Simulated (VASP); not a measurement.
# Si in VASP: notebook

Si is run at these levels: PBE; tasks: single point.

Program: VASP 6.6.1. These are calculated values, not measurements. Logs are shortened: lines on timing, memory, paths and dates and some standing lists are left out, and cuts for length are marked.

**1. The cell of the first run**

It takes space group I4/mmm (No. 139, tetragonal). The conventional cell has a = 6.651 Å, b = 6.651 Å, c = 3.845 Å, α = 90.00°, β = 90.00°, γ = 90.00°. Within 3.1 Å of Si (site symmetry m2m) lie 4 Si at 2.34 to 2.38 Å.

**2. Single point, PBE**

INCAR reads:

```
  PREC = Accurate
  ENCUT = 500
  EDIFF = 1E-6
  ISMEAR = 0
  SIGMA = 0.05
  LREAL = F
  LASPH = T
  NELM = 120
  ALGO = Normal
  ISIF = 2
  LWAVE = F
  LCHARG = F
  GGA = PE
  NBANDS = 16
  GGA_COMPAT = F
```

KPOINTS reads:

```
Automatic mesh
0
Gamma
  10 10 10
```

POSCAR reads:

```
Si
1.0
    0.0000000000      0.0000000000      3.8447713200
   -3.3254442900      3.3254442900      1.9223856600
   -3.3254442900     -3.3254442900      1.9223856600
Si
4
Direct
    0.1788010600      0.0000000000      0.6423978800
    0.8211989400      0.0000000000      0.3576021200
    0.8211989400      0.3576021200      0.0000000000
    0.1788010600      0.6423978800      0.0000000000
```

Potentials or basis: VASP PAW PBE potentials, release 64 (Si).

On the command line:

```sh
$ cat potpaw_PBE.64/Si/POTCAR > POTCAR
$ mpirun -np 1 vasp_std > vasp.out
```

OUTCAR:

```text
PREC = Accurate
   ENCUT = 500
   EDIFF = 1E-6
   ISMEAR = 0
   LREAL = F
   LASPH = T
   NELM = 120
   ISIF = 2
   GGA = PE

 ion  position               nearest neighbor table
   1  0.179  0.000  0.642-   2 2.34   2 2.34   3 2.38   4 2.38
   2  0.821  0.000  0.358-   1 2.34   1 2.34   4 2.38   3 2.38
   3  0.821  0.358  0.000-   4 2.34   4 2.34   1 2.38   2 2.38
   4  0.179  0.642  0.000-   3 2.34   3 2.34   2 2.38   1 2.38

  LATTYP: Found a body centered tetragonal cell.
 ALAT       =     6.6508885800
 C/A-ratio  =     0.5780838566

  Lattice vectors:

 A1 = (  -3.3254442900,   3.3254442900,  -1.9223856600)
 A2 = (   3.3254442900,  -3.3254442900,  -1.9223856600)
 A3 = (  -3.3254442900,  -3.3254442900,   1.9223856600)

Analysis of symmetry for initial positions (statically):
=====================================================================
 Subroutine PRICEL returns:
 Original cell was already a primitive cell.

 Routine SETGRP: Setting up the symmetry group for a
 body centered tetragonal supercell.

 Subroutine GETGRP returns: Found 16 space group operations
 (whereof 16 operations were pure point group operations)
 out of a pool of 16 trial point group operations.

The static configuration has the point symmetry D_4h.

Analysis of symmetry for dynamics (positions and initial velocities):
=====================================================================
 Subroutine PRICEL returns:
 Original cell was already a primitive cell.

 Routine SETGRP: Setting up the symmetry group for a
 body centered tetragonal supercell.

 Subroutine GETGRP returns: Found 16 space group operations
 (whereof 16 operations were pure point group operations)
 out of a pool of 16 trial point group operations.

The dynamic configuration has the point symmetry D_4h.

 Subroutine INISYM returns: Found 16 space group operations
 (whereof 16 operations are pure point group operations),
 and found     1 'primitive' translations

----------------------------------------------------------------------------------------

                                     Primitive cell

  volume of cell :      85.0354

  direct lattice vectors                    reciprocal lattice vectors
     0.000000000  0.000000000  3.844771320     0.150355849  0.000000000  0.260093492
    -3.325444290  3.325444290  1.922385660    -0.150355849  0.150355849  0.000000000
    -3.325444290 -3.325444290  1.922385660    -0.150355849 -0.150355849  0.000000000

  length of vectors
     3.844771320  5.080622607  5.080622607     0.300425542  0.212635281  0.212635281

  position of ions in fractional coordinates (direct lattice)
     0.178801060  0.000000000  0.642397880
     0.821198940  0.000000000  0.357602120
     0.821198940  0.357602120  0.000000000
     0.178801060  0.642397880  0.000000000

  ion indices of the primitive-cell ions
   primitive index   ion index
                 1           1
                 2           2
                 3           3
                 4           4

----------------------------------------------------------------------------------------

 KPOINTS: Automatic mesh

Automatic generation of k-mesh.
 Grid dimensions read from file:
 generate k-points for:   10   10   10

 Generating k-lattice:

  Cartesian coordinates                     Fractional coordinates (reciprocal lattice)
     0.015035585  0.000000000  0.026009349     0.100000000  0.000000000  0.000000000
    -0.015035585  0.015035585  0.000000000     0.000000000  0.100000000  0.000000000
    -0.015035585 -0.015035585  0.000000000     0.000000000  0.000000000  0.100000000

  Length of vectors
     0.030042554  0.021263528  0.021263528

  Shift w.r.t. Gamma in fractional coordinates (k-lattice)
     0.000000000  0.000000000  0.000000000

 Subroutine IBZKPT returns following result:
 ===========================================

 Found    102 irreducible k-points:

 Following reciprocal coordinates:
            Coordinates               Weight
  0.000000  0.000000  0.000000      1.000000
  0.100000  0.000000  0.000000      8.000000
  0.200000  0.000000  0.000000      8.000000
  0.300000  0.000000  0.000000      8.000000
  0.400000  0.000000  0.000000      8.000000
  0.500000  0.000000  0.000000      4.000000
[... 16 lines left out ...]
  0.000000  0.300000  0.000000      4.000000
 -0.400000  0.300000  0.000000      8.000000
 [... further k-points ...]
   k-points           NKPTS =    102   k-points in BZ     NKDIM =    102   number of bands    NBANDS=     16
   number of dos      NEDOS =    301   number of ions     NIONS =      4
   total plane-waves  NPLWV =  44800
   dimension x,y,z NGX =    28 NGY =   40 NGZ =   40
   dimension x,y,z NGXF=    56 NGYF=   80 NGZF=   80
   ions per type =               4
   NGX,Y,Z   is equivalent  to a cutoff of  12.11, 13.09, 13.09 a.u.
   NGXF,Y,Z  is equivalent  to a cutoff of  24.21, 26.18, 26.18 a.u.
 SYSTEM =  unknown system
   PREC   = accura    normal or accurate (medium, high low for compatibility)
   ISTART =      0    job   : 0-new  1-cont  2-samecut
   ICHARG =      2    charge: 1-file 2-atom 10-const
   ISPIN  =      1    spin polarized calculation?
   LNONCOLLINEAR =      F non collinear calculations
   LSORBIT =      F    spin-orbit coupling
   LASPH  =      T    aspherical Exc in radial PAW
   ENCUT  =  500.0 eV  36.75 Ry    6.06 a.u.   7.01  9.26  9.26*2*pi/ulx,y,z
   NELM   =    120;   NELMIN=  2; NELMDL= -5     # of ELM steps
   EDIFF  = 0.1E-05   stopping-criterion for ELM
   LREAL  =      F    real-space projection
   EDIFFG = 0.1E-04   stopping-criterion for IOM
   NSW    =      0    number of steps for IOM
   IBRION =     -1    ionic relax: 0-MD 1-quasi-New 2-CG
   NFREE  =      0    steps in history (QN), initial steepest desc. (CG)
   ISIF   =      2    stress and relaxation
   ISYM   =      2    0-nonsym 1-usesym 2-fastsym
   POTIM  = 0.5000    time-step for ionic-motion
   TEBEG  =    0.0;   TEEND  =   0.0 temperature during run
   PSTRESS=    0.0 pullay stress
   NELECT =      16.0000    total number of electrons
   NUPDOWN=      -1.0000    fix difference up-down
   EMIN   =  10.00;   EMAX   =-10.00  energy-range for DOS
   EFERMI =   0.00;   METHOD = LEGACY
   ISMEAR =     0;   SIGMA  =   0.05  broadening in eV -4-tet -1-fermi 0-gaus
   EFERMI_NEDOS =   21; number of points for ismear=-14 and -15
   IALGO  =     38    algorithm
   IMIX   =      4    mixing-type and parameters
     AMIX     =   0.40;   BMIX     =  1.00
     AMIX_MAG =   1.60;   BMIX_MAG =  1.00
  volume/ion in A,a.u.               =      21.26       143.46
  Fermi-wavevector in a.u.,A,eV,Ry     =   0.938098  1.772748 11.973506  0.880028
  Thomas-Fermi vector in A             =   2.065276
   LORBIT       =      0    0 simple, 1 ext, 2 COOP (PROOUT), +10 PAW based schemes
   GGA     = PE    functional components
   LHFCALC =     F    Hartree Fock is set to
   AEXX    =    0.0000 exact exchange contribution
   IVDW    =     0    specifies the selected vdW correction
   LEPSILON=     F    determine dielectric tensor
   LRPA    =     F    only Hartree local field effects (RPA)
 non-spin polarized calculation
 Gauss-broadening in eV      SIGMA  =   0.05
  energy-cutoff  :      500.00
  volume of cell :       85.04
 maximum number of plane-waves:      2184
   NGX = 13   NGY = 19   NGZ = 19

 number of electron      16.0000000 magnetization

 Free energy of the ion-electron system (eV)
  ---------------------------------------------------
  ext. energy  EPLUGINS =         0.00000000
  ---------------------------------------------------
  free energy    TOTEN  =       -21.29003844 eV

  energy without entropy =      -21.29003844  energy(sigma->0) =      -21.29003844

 E-fermi :   5.6260     XC(G=0):  -9.0827

 val. band max:        5.4507278630   @ k =   0.0000   0.5000   0.5000
 cond. band min:       5.8107541350   @ k =   0.3000   0.1000   0.1000
 fundamental gap:      0.3600262720
 Fermi energy:         5.6259818830

 k-point     1 :       0.0000    0.0000    0.0000
  band No.  band energies     occupation
      1      -6.5962      2.00000
      2      -2.3766      2.00000
      3      -0.1172      2.00000
      4      -0.1172      2.00000
      5       1.6964      2.00000
      6       3.9562      2.00000
[... 8 lines left out ...]
     15      10.9219      0.00000
     16      12.4090      0.00000

 k-point     2 :       0.1000    0.0000    0.0000
  band No.  band energies     occupation
      1      -6.4857      2.00000
      2      -2.4008      2.00000
      3      -0.2608      2.00000
      4       0.0416      2.00000
      5       1.7898      2.00000
      6       3.3429      2.00000
[... 8 lines left out ...]
     15      10.4612      0.00000
     16      12.9680      0.00000

 k-point     3 :       0.2000    0.0000    0.0000
  band No.  band energies     occupation
      1      -6.1598      2.00000
      2      -2.4141      2.00000
      3      -0.6770      2.00000
      4       0.3001      2.00000
      5       1.9279      2.00000
      6       2.3053      2.00000
[... 8 lines left out ...]
     15      10.7481      0.00000
     16      12.3138      0.00000

 k-point     4 :       0.3000    0.0000    0.0000
  band No.  band energies     occupation
      1      -5.6418      2.00000
      2      -2.3348      2.00000
      3      -1.3918      2.00000
      4       0.1095      2.00000
      5       1.5048      2.00000
      6       2.0305      2.00000
[... 8 lines left out ...]
     15      11.7681      0.00000
     16      12.0812      0.00000
[... 324 lines left out ...]
 k-point    22 :      -0.1000    0.2000   -0.0000
  band No.  band energies     occupation
      1      -6.1641      2.00000
      2      -3.3904      2.00000
      3      -0.4243      2.00000
      4       0.5212      2.00000
      5       2.8612      2.00000
      6       3.0279      2.00000
[... 8 lines left out ...]
     15      11.4746      0.00000
     16      12.0285      0.00000

 k-point    23 :       0.0000    0.3000    0.0000
  band No.  band energies     occupation
      1      -6.1175      2.00000
      2      -3.7891      2.00000
      3       0.0275      2.00000
      4       0.2333      2.00000
      5       3.2330      2.00000
      6       3.2678      2.00000
[... 8 lines left out ...]
     15      11.8916      0.00000
     16      12.2299      0.00000

 k-point    24 :      -0.4000    0.3000    0.0000
  band No.  band energies     occupation
      1      -4.5347      2.00000
      2      -3.1572      2.00000
      3      -2.3341      2.00000
      4      -0.2303      2.00000
      5       1.0039      2.00000
      6       2.6247      2.00000
[... 8 lines left out ...]
     15      11.8927      0.00000
     16      13.2954      0.00000

 [... further k-points ...]

------------------------ aborting loop because EDIFF is reached ----------------------------------------

  FORCE on cell =-STRESS in cart. coord.  units (eV):
  Direction    XX          YY          ZZ          XY          YZ          ZX
  --------------------------------------------------------------------------------------
  -------------------------------------------------------------------------------------
  Total        0.6963198      0.6963198      0.6667177      0.0000000      0.0000000      0.0000000
  in kB       13.1195663     13.1195663     12.5618242      0.0000000      0.0000000      0.0000000
  external PRESSURE =      12.9336522 kB  Pullay stress =       0.0000000 kB

 VOLUME and BASIS-vectors are now :
 -----------------------------------------------------------------------------
  energy-cutoff  :      500.00
  volume of cell :       85.04
      direct lattice vectors                 reciprocal lattice vectors
     0.000000000  0.000000000  3.844771320     0.150355849  0.000000000  0.260093492
    -3.325444290  3.325444290  1.922385660    -0.150355849  0.150355849  0.000000000
    -3.325444290 -3.325444290  1.922385660    -0.150355849 -0.150355849  0.000000000

 POSITION                                       TOTAL-FORCE (eV/Angst)
 -----------------------------------------------------------------------------------
     -2.13626     -2.13626      1.92239        -0.005829     -0.005829      0.000000
     -1.18919     -1.18919      3.84477         0.005829      0.005829     -0.000000
     -1.18919      1.18919      3.84477         0.005829     -0.005829     -0.000000
     -2.13626      2.13626      1.92239        -0.005829      0.005829      0.000000
 -----------------------------------------------------------------------------------
    total drift:                               -0.000000     -0.000000      0.000000

  FREE ENERGIE OF THE ION-ELECTRON SYSTEM (eV)
  ---------------------------------------------------
  free  energy   TOTEN  =       -21.2900384424 eV

  energy  without entropy=      -21.2900384418  energy(sigma->0) =      -21.29003844
```

It took 2.4 min on 1 thread of Intel Xeon 8259CL, shared host; peak memory 0.24 GiB.

Results:

- Free energy: -21.2900 eV
- Pressure: 1.3 GPa
- Largest force: 0.008 eV/Å
- Band gap on the k mesh: 0.36 eV (least direct gap 0.39 eV)

Forces on the atoms (eV/Å):
```
Si  -0.006 -0.006  0.000
Si   0.006  0.006  0.000
Si   0.006 -0.006  0.000
Si  -0.006  0.006  0.000
```

A k mesh can miss the band edges.

**3. Single point, PBE**

This run uses another cell than the first one, of 25.51 Å³/atom.

INCAR reads:

```
PREC = Accurate
ENCUT = 500
EDIFF = 1E-6
ISMEAR = 0
SIGMA = 0.05
LREAL = False
LASPH = True
NELM = 120
ALGO = Normal
ISIF = 2
LWAVE = False
LCHARG = False
GGA = PE
NBANDS = 16
GGA_COMPAT = False
```

KPOINTS reads:

```
regular mesh
0
Gamma
  10 10 10
```

POSCAR reads:

```
Si
1.0
    0.0000000000      0.0000000000      4.0856791897
   -3.5338118711      3.5338118711      2.0428395949
   -3.5338118711     -3.5338118711      2.0428395949
Si
4
Direct
    0.1788010600      0.0000000000      0.6423978800
    0.8211989400      0.0000000000      0.3576021200
    0.8211989400      0.3576021200      0.0000000000
    0.1788010600      0.6423978800      0.0000000000
```

Potentials or basis: VASP PAW PBE potentials, release 64 (Si).

On the command line:

```sh
$ cat potpaw_PBE.64/Si/POTCAR > POTCAR
$ mpirun -np 1 vasp_std > vasp.out
```

Run time: 3.1 min. Hardware: 1 thread of Intel Xeon 8259CL, shared host; peak memory 0.27 GiB.

Results (log left out):

```yaml
Free_energy: -20.7559 eV
Pressure: -9.4 GPa
Largest_force: 0.215 eV/Å
Band_gap_on_the_k_mesh: 0.40 eV (least direct gap 0.50 eV)
```

Forces in eV/Å, atoms in the order of the input:
```
Si  -0.152 -0.152  0.000
Si   0.152  0.152  0.000
Si   0.152 -0.152  0.000
Si  -0.152  0.152  0.000
```

Stress tensor (GPa, compression positive):
```
-9.27  0.00  0.00
 0.00 -9.27  0.00
 0.00  0.00 -9.79
```

Levels at points of the mesh, in eV from the valence-band top:
```tsv
k point	band 5	band 6	band 7	band 8	band 9	band 10	band 11	band 12
(0.00, 0.00, 0.00)	-3.05	-1.27	-1.27	-0.40	1.16	1.16	1.62	2.33
(0.50, 0.00, 0.00)	-3.58	-2.85	-1.92	-1.20	1.09	2.08	3.15	3.53
(0.00, 0.50, 0.00)	-2.27	-1.67	-1.50	-1.36	1.35	1.90	1.93	3.62
(0.00, 0.50, 0.50)	-2.46	-0.22	0.00	0.00	0.50	1.22	3.17	3.87
```

Caveat: the cell stands under tension.

(Part 1 of 2 ends here.)
